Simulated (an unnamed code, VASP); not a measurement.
# Cross-check of Mg27HO27 between VASP and the unnamed code, part 2 of 2

Wanted: the spread between two codes on one cell, functional and k mesh.  The structure shown is the end of the VASP relaxation below.

VASP 6.6.1 and the unnamed code.

So far: The starting structure; VASP: relaxation, PBEsol.

### 3. The unnamed code: single point, PBEsol

Level of this step: the unnamed code beside VASP: Kohn-Sham DFT, plane waves, PBEsol (unnamed code).

The unnamed code runs on its default PAW (the set named soft_2) files.

The same cell, functional, mesh and smearing now go to the unnamed code, which takes its cutoff from its data sets.

input.yaml reads:

```yaml
crystal:
  lattice:
    - [0.0, 6.31671416, 6.31671416]
    - [6.31671416, 0.0, 6.31671416]
    - [6.31671416, 6.31671416, 0.0]
  atoms:
    - { symbol: Mg, position: [0.00052874, 0.00041575, 0.99984734] }
    - { symbol: Mg, position: [0.98630754, 0.98613232, 0.35406896] }
    - { symbol: Mg, position: [0.99953036, 0.99948828, 0.66789682] }
    - { symbol: Mg, position: [0.98561464, 0.35549938, 0.98525261] }
    - { symbol: Mg, position: [0.9930714, 0.33770804, 0.33711228] }
    - { symbol: Mg, position: [0.99916476, 0.33312186, 0.66447299] }
    - { symbol: Mg, position: [0.99947326, 0.66849563, 0.99891984] }
    - { symbol: Mg, position: [0.99938251, 0.66510863, 0.33236776] }
    - { symbol: Mg, position: [0.99950484, 0.6662989, 0.6653607] }
    - { symbol: Mg, position: [0.3556213, 0.98553547, 0.98514657] }
    - { symbol: Mg, position: [0.33781626, 0.99298805, 0.33705531] }
    - { symbol: Mg, position: [0.33321739, 0.99906822, 0.66443247] }
    - { symbol: Mg, position: [0.33768006, 0.33759904, 0.99257232] }
    - { symbol: Mg, position: [0.33274332, 0.33266496, 0.33230019] }
    - { symbol: Mg, position: [0.33329097, 0.33326261, 0.66502822] }
    - { symbol: Mg, position: [0.33318235, 0.66492401, 0.99854342] }
    - { symbol: Mg, position: [0.33346576, 0.66532286, 0.3327838] }
    - { symbol: Mg, position: [0.3325935, 0.66618397, 0.66569103] }
    - { symbol: Mg, position: [0.66859741, 0.99937791, 0.99892838] }
    - { symbol: Mg, position: [0.66522114, 0.99927132, 0.33238579] }
    - { symbol: Mg, position: [0.66632514, 0.99943855, 0.66538873] }
    - { symbol: Mg, position: [0.6650027, 0.33304932, 0.99862768] }
    - { symbol: Mg, position: [0.66534527, 0.33334986, 0.33284669] }
    - { symbol: Mg, position: [0.66620722, 0.33256847, 0.66568348] }
    - { symbol: Mg, position: [0.66621155, 0.66612636, 0.99873671] }
    - { symbol: Mg, position: [0.66620176, 0.66613439, 0.33218549] }
    - { symbol: Mg, position: [0.66538355, 0.6653065, 0.6645619] }
    - { symbol: O, position: [0.16609318, 0.16605121, 0.16568474] }
    - { symbol: O, position: [0.16605407, 0.16603987, 0.49698357] }
    - { symbol: O, position: [0.16681136, 0.16652727, 0.83957336] }
    - { symbol: O, position: [0.166031, 0.49741001, 0.16552255] }
    - { symbol: O, position: [0.16543903, 0.49943464, 0.49914897] }
    - { symbol: O, position: [0.16518275, 0.49983899, 0.83299506] }
    - { symbol: O, position: [0.16688337, 0.83926258, 0.16627331] }
    - { symbol: O, position: [0.16537214, 0.83344865, 0.4993164] }
    - { symbol: O, position: [0.1669901, 0.83349123, 0.83297964] }
    - { symbol: O, position: [0.49746797, 0.16593288, 0.1655496] }
    - { symbol: O, position: [0.49952016, 0.1653884, 0.49912612] }
    - { symbol: O, position: [0.49996675, 0.16513588, 0.83294913] }
    - { symbol: O, position: [0.49957761, 0.49956068, 0.16480683] }
    - { symbol: O, position: [0.49949349, 0.49944295, 0.49888629] }
    - { symbol: O, position: [0.49956263, 0.49943768, 0.83148394] }
    - { symbol: O, position: [0.50008399, 0.83334219, 0.16458464] }
    - { symbol: O, position: [0.49966635, 0.83200807, 0.49884822] }
    - { symbol: O, position: [0.50257802, 0.82971269, 0.82919217] }
    - { symbol: O, position: [0.83920361, 0.16695387, 0.1661197] }
    - { symbol: O, position: [0.8335527, 0.16524284, 0.49925873] }
    - { symbol: O, position: [0.83361191, 0.16689778, 0.83292795] }
    - { symbol: O, position: [0.83340519, 0.49997875, 0.16466647] }
    - { symbol: O, position: [0.83206239, 0.49957908, 0.49886337] }
    - { symbol: O, position: [0.82990886, 0.50246883, 0.82917773] }
    - { symbol: O, position: [0.83373413, 0.8336236, 0.16616611] }
    - { symbol: O, position: [0.83009081, 0.83003207, 0.50157386] }
    - { symbol: O, position: [0.83283242, 0.83274731, 0.83215958] }
    - { symbol: H, position: [0.12159781, 0.12140826, 0.11843576] }
total_charge: 1
hamiltonian:
  xc: pbesol
  pseudopotentials: { kind: paw }
kpoints:
  mp_grid: { grid: [2, 2, 2] }
scf:
  occupations: { method: gaussian, width: 0.05 }
  n_extra_bands: 17
output:
  forces: true
  eigenvalues: true
  write_density: true
  write_potential: true
  elf: true
  volumetric_format: npy
```

Run with:

```bash
$ dft run input.yaml --threads 4 --pin off --max-ram 18432MiB --backend cpu --events-out ev --progress --plain --runs-dir out
```

Numbers of over 12 decimals in the logs are rounded to 6 here.

Output:

```text
scf.n_extra_bands = 17 over 216 filled bands (N_el = 432.0): the run solves 233 bands
Engine: dft, aarch64-unknown-linux-gnu
Pseudopotentials: kind: paw
Pseudopotential: Mg, paw, valence charge 10, recommended cutoff 420 eV (normal), Mg.paw
Pseudopotential: O, paw, valence charge 6, recommended cutoff 420 eV (normal), O.paw
Pseudopotential: H, paw, valence charge 1, recommended cutoff 420 eV (normal), H.paw
Functional definition: PBEsol
  exchange = pbesol_x
  correlation = pbesol_c
Crystal: 55 atoms, lattice volume = 504.085 Å³
Basis set: ecut = 420 eV, 9841 PW (Γ), exchange–correlation on 120×120×120 points (8 copies of the dense FFT grid, shifted against one another)
Bands: 233, of which v1, the nominal top of the filled ones, is band 216 counted from 1 (215 counted from 0)
Symmetry: 1 space group operations
Space group: P1 (ITA 1), of the structure as read, at distance tolerance 8.0e-5 Å
k-points: 8
Non-local potential: Mg, projectors of the file, l = 0: 3, l = 1: 2, l = 2: 1
Non-local potential: O, projectors of the file, l = 0: 2, l = 1: 2, l = 2: 1
Non-local potential: H, projectors of the file, l = 0: 2, l = 1: 1
PAW form: soft (Blöchl's): semilocal exchange-correlation on the pseudo side does not see the compensation charge
PAW frozen core: Mg, regenerated for the run's functional, and the local potential with it (the file was generated under x = pbe(κ = 0.804, μ = 0.219515), c = pbe(β = 0.066725))
PAW frozen core: O, regenerated for the run's functional, and the local potential with it (the file was generated under x = pbe(κ = 0.804, μ = 0.219515), c = pbe(β = 0.066725))
PAW one-centre angular grid: Mg, 110 points (default); XC on 64 Gauss nodes
PAW one-centre angular grid: O, 110 points (default); XC on 64 Gauss nodes
PAW one-centre angular grid: H, 110 points (default); XC on 64 Gauss nodes
Initial density: superposition of atomic densities (neutral atoms scaled as one to the charged cell's electrons: chi_scale 0, normalization atom), corrected by the library's trained network
Initial wavefunctions: pseudopotential atomic-orbital guess
Functional: x = pbesol(κ = 0.804, μ = 0.123457), c = pbesol(β = 0.046)
SCF iter   1: F=—  HF=-66873.163720 eV  |F-HF|=—  |Δ(HF+E_count)|=         —  Δρ=1.31e-2  dr2=8.19e-1  ethr=1.77e-3  ⟨swp⟩=6.0  Hψ=7890  notcnv=0  defer=6
preconditioner: auto → Resta (q_TF=auto, 2.659 Å⁻¹)  ε∞=4.2  [insulator: Δε(μ)=4.418 eV  Ē_g=13.693 eV  σ=0.050 eV  W_gap=1.00  n_scr=168 (ndim 8)  ℏωp=24.3 eV  f_vac=0.000  D(μ)=0.00/eV (n_scr^D=0)  ε∞_Penn≈4.2]
SCF iter   2: F=—  HF=-66872.928662 eV  |F-HF|=—  |Δ(HF+E_count)|=   2.35e-1  Δρ=3.13e-3  dr2=5.64e-2  ethr=1.90e-4  ⟨swp⟩=2.0  Hψ=3229  notcnv=0  defer=75
SCF iter   3: F=—  HF=-66872.911882 eV  |F-HF|=—  |Δ(HF+E_count)|=   1.68e-2  Δρ=1.69e-3  dr2=1.99e-2  ethr=1.31e-5  ⟨swp⟩=2.0  Hψ=2688  notcnv=0  defer=75
SCF iter   4: F=—  HF=-66872.903182 eV  |F-HF|=—  |Δ(HF+E_count)|=   8.70e-3  Δρ=4.33e-4  dr2=7.29e-4  ethr=4.61e-6  ⟨swp⟩=2.0  Hψ=2709  notcnv=0  defer=75
SCF iter   5: F=—  HF=-66872.903040 eV  |F-HF|=—  |Δ(HF+E_count)|=   1.42e-4  Δρ=2.12e-4  dr2=2.05e-4  ethr=1.69e-7  ⟨swp⟩=2.0  Hψ=3168  notcnv=0  defer=75
SCF iter   6: F=—  HF=-66872.902987 eV  |F-HF|=—  |Δ(HF+E_count)|=   5.29e-5  Δρ=3.58e-5  dr2=9.08e-6  ethr=4.75e-8  ⟨swp⟩=2.0  Hψ=2648  notcnv=0  defer=75
SCF iter   7: F=—  HF=-66872.901871 eV  |F-HF|=—  |Δ(HF+E_count)|=   1.12e-3  Δρ=1.47e-5  dr2=1.16e-6  ethr=2.10e-9  ⟨swp⟩=2.0  Hψ=3512  notcnv=0  defer=75
SCF iter   8: F=—  HF=-66872.901870 eV  |F-HF|=—  |Δ(HF+E_count)|=   1.53e-7  Δρ=8.83e-6  dr2=3.07e-7  ethr=2.69e-10  ⟨swp⟩=2.0  Hψ=2640  notcnv=0  defer=75
SCF iter   9: F=-66872.901870 eV  HF=-66872.901870 eV  |F-HF|=1.18e-9  |Δ(HF+E_count)|=   7.47e-8  Δρ=1.45e-6  dr2=7.56e-9  ethr=2.31e-11  ⟨swp⟩=14.2  Hψ=13714  notcnv=0
SCF 1 converged in 9 iterations: F = -66872.901870 eV  dr2 = 7.56e-9
  greatest PAW one-centre occupation: 1.000 electrons in one spin orbital (limit 2), on the Mg atom at site 9 (counted from 0), in its partial waves of l = 0
SCF converged after 9 iterations
Free energy (F): -66872.901870 eV
Harris-Foulkes:  -66872.901870 eV  (|F-HF|=1.18e-9)
Internal energy: -66872.901870 eV  (E = F + TS)
E sigma→0 (E₀):  -66872.901870 eV
Fermi energy:    10.308983 eV
--- Per-component energies (eV) ---
  E_band       = -7875.596346
  E_kinetic    = 6890.618111
  E_local      = -43248.375228  (includes V_loc(G=0)·N_el)
  E_nonlocal   = 3881.407113
  E_hartree    = 14936.140283
  E_xc         = -2806.975752
  E_vxc        = -3616.824761  (∫ρ·V_xc dr)
  E_paw        = -11693.530084  (= ΣΔE_a)
  E_vpaw       = -1654.770591  (= ΣTr[D̂ρ^β])
  E_aug_tail   = 0.066451  (compensation charges beyond the density's cutoff)
  E_ewald      = -34834.794818
  E_core_change = 2.542055  (= ΣΔE_core)
  E_smearing   = -0.000000  (= −TS)
  E_closure    = -0.000000  (closes the sum)
  E_deformation_potential = 18.425618  (in the stress; not in F)
  Σ components = -66872.901870   (vs F -66872.901870, Δ=0.00e0)
--- Forces (eV/Å), atoms counted from 1 ---
  atom   1  Mg     0.01034932     0.00734121     0.00174692
  atom   2  Mg     0.00597070    -0.00226517     0.00852548
  atom   3  Mg    -0.00075910    -0.00059168    -0.00170269
  atom   4  Mg     0.00655993     0.01243357    -0.00609655
  atom   5  Mg    -0.00243931    -0.01122250    -0.00873143
  atom   6  Mg    -0.00324420     0.01059576    -0.00006403
  atom   7  Mg     0.00242725     0.00134043     0.00150513
  atom   8  Mg    -0.00140260    -0.00058578     0.00463053
  atom   9  Mg    -0.00285208     0.00669406     0.00172068
  atom  10  Mg     0.01528766     0.00892472    -0.00558342
  atom  11  Mg    -0.00675349    -0.00243821    -0.00809107
  atom  12  Mg     0.01294649    -0.00406391     0.00095328
  atom  13  Mg    -0.00664476    -0.00622175    -0.00506970
  atom  14  Mg    -0.00149986    -0.00263899     0.00592829
  atom  15  Mg    -0.00190915    -0.00021477    -0.00421652
  atom  16  Mg     0.01783323     0.00500873    -0.00755251
  atom  17  Mg    -0.00176360    -0.01221869    -0.00242888
  atom  18  Mg    -0.01004596     0.00313563     0.00398636
  atom  19  Mg     0.00088992     0.00089099     0.00405315
  atom  20  Mg    -0.00060361    -0.00416081     0.00678610
  atom  21  Mg     0.00261973    -0.00151296     0.00711138
  atom  22  Mg     0.00156437     0.01476797    -0.00267568
  atom  23  Mg    -0.01419887    -0.00190985     0.00355111
  atom  24  Mg    -0.00055148    -0.00595734     0.00536748
[...]
atom  48  O     -0.00127603     0.00597546     0.00068672
  atom  49  O     -0.00427759    -0.00032962     0.00226696
  atom  50  O     -0.00153978     0.00880912     0.00148891
  atom  51  O      0.00297270     0.00465079     0.00312713
  atom  52  O      0.00064552    -0.00090841    -0.00640002
  atom  53  O      0.00568552     0.00644588     0.00481127
  atom  54  O     -0.00092893    -0.00146575     0.00240473
  atom  55  H      0.10699993     0.10731159     0.08419007
  max |Σ_I F_I| component: 4.28e-6 eV/Å
--- Band table (eV; the first three rows and the last of 8) ---
  k-point 0: bands = [... 212 lower, 7.6208, 8.0316, 8.0545, 8.0547, 12.5629, 14.5895, 15.5575, 15.5769, ... 13 higher]
  k-point 1: bands = [... 212 lower, 7.8385, 7.8627, 7.8917, 7.9040, 13.7467, 14.1537, 15.1873, 15.9068, ... 13 higher]
  k-point 2: bands = [... 212 lower, 7.8375, 7.8611, 7.8924, 7.9054, 13.7413, 14.1558, 15.1863, 15.9087, ... 13 higher]
  k-point 7: bands = [... 212 lower, 7.8545, 7.8548, 7.9093, 7.9094, 13.8583, 14.1431, 15.1731, 15.7974, ... 13 higher]
```

It took 35 s on 4 threads of Arm Neoverse V1, shared host; peak memory 2.6 GiB; 2.3 min of CPU time.

### 4. Differences

Known differences besides the PAW data sets themselves: the data sets hold 432 valence electrons in the unnamed code (default PAW (the set named soft_2) files) and 216 in VASP; the cutoff is 420 eV in the unnamed code and 400 eV in VASP (PREC = Normal, projectors in real space); the unnamed code makes its cores anew for this functional, VASP keeps those of its PBE data sets; VASP leaves aspherical gradient terms in its spheres out (LASPH is not set), the unnamed code keeps them. Total energies have different zeros and are not compared.

The two programs side by side:

```tsv
quantity	unnamed code	VASP	difference
gap on the k mesh (eV)	4.508	4.508	0.000
```

At this near-relaxed geometry the largest component of a force difference is 110 meV/Å.

### 5. Looking for the cause

The difference is large enough to ask for its cause, so further runs change the set-up of one program at a time, as the table lists.

```tsv
run	r.m.s. force difference (meV/Å)
as above	21
cores kept as stored, as VASP does, whose cores stay as stored	20
The unnamed code's larger PAW set (cutoff 1000 eV)	21
norm-conserving potentials (cutoff 1143 eV)	37
```

Wall times of the further runs, in the table's order: the unnamed code 25 s, the unnamed code 2.1 min and the unnamed code 2.7 min, on 4 threads of Arm Neoverse V1, shared host.

### 6. Results

| Item | Value |
| --- | --- |
| r.m.s. force difference (single point, PBEsol) | 21 meV/Å |

In words: The r.m.s. force difference is 21 meV/Å (single point, PBEsol), beyond the 12 meV/Å picked in this series as the mark of a large difference. For single point, PBEsol: no further run halves the r.m.s. force difference; only the unnamed code's side was varied. Differences of this kind measure data sets and numerical settings, not the functional's error against experiment.

[Lines on the potential files, build, host, timing and source positions are cut from VASP's logs without a mark.]

[Logs are printed without paths, hosts, clocks, repeated set-up lines and the standing remarks that a program may print on its own settings, such as how far it seeks lower states.]

[Hosts, paths, dates, database ids (printed as entryN), source tags and the programs' standing remarks are cut or masked in the printed files.]
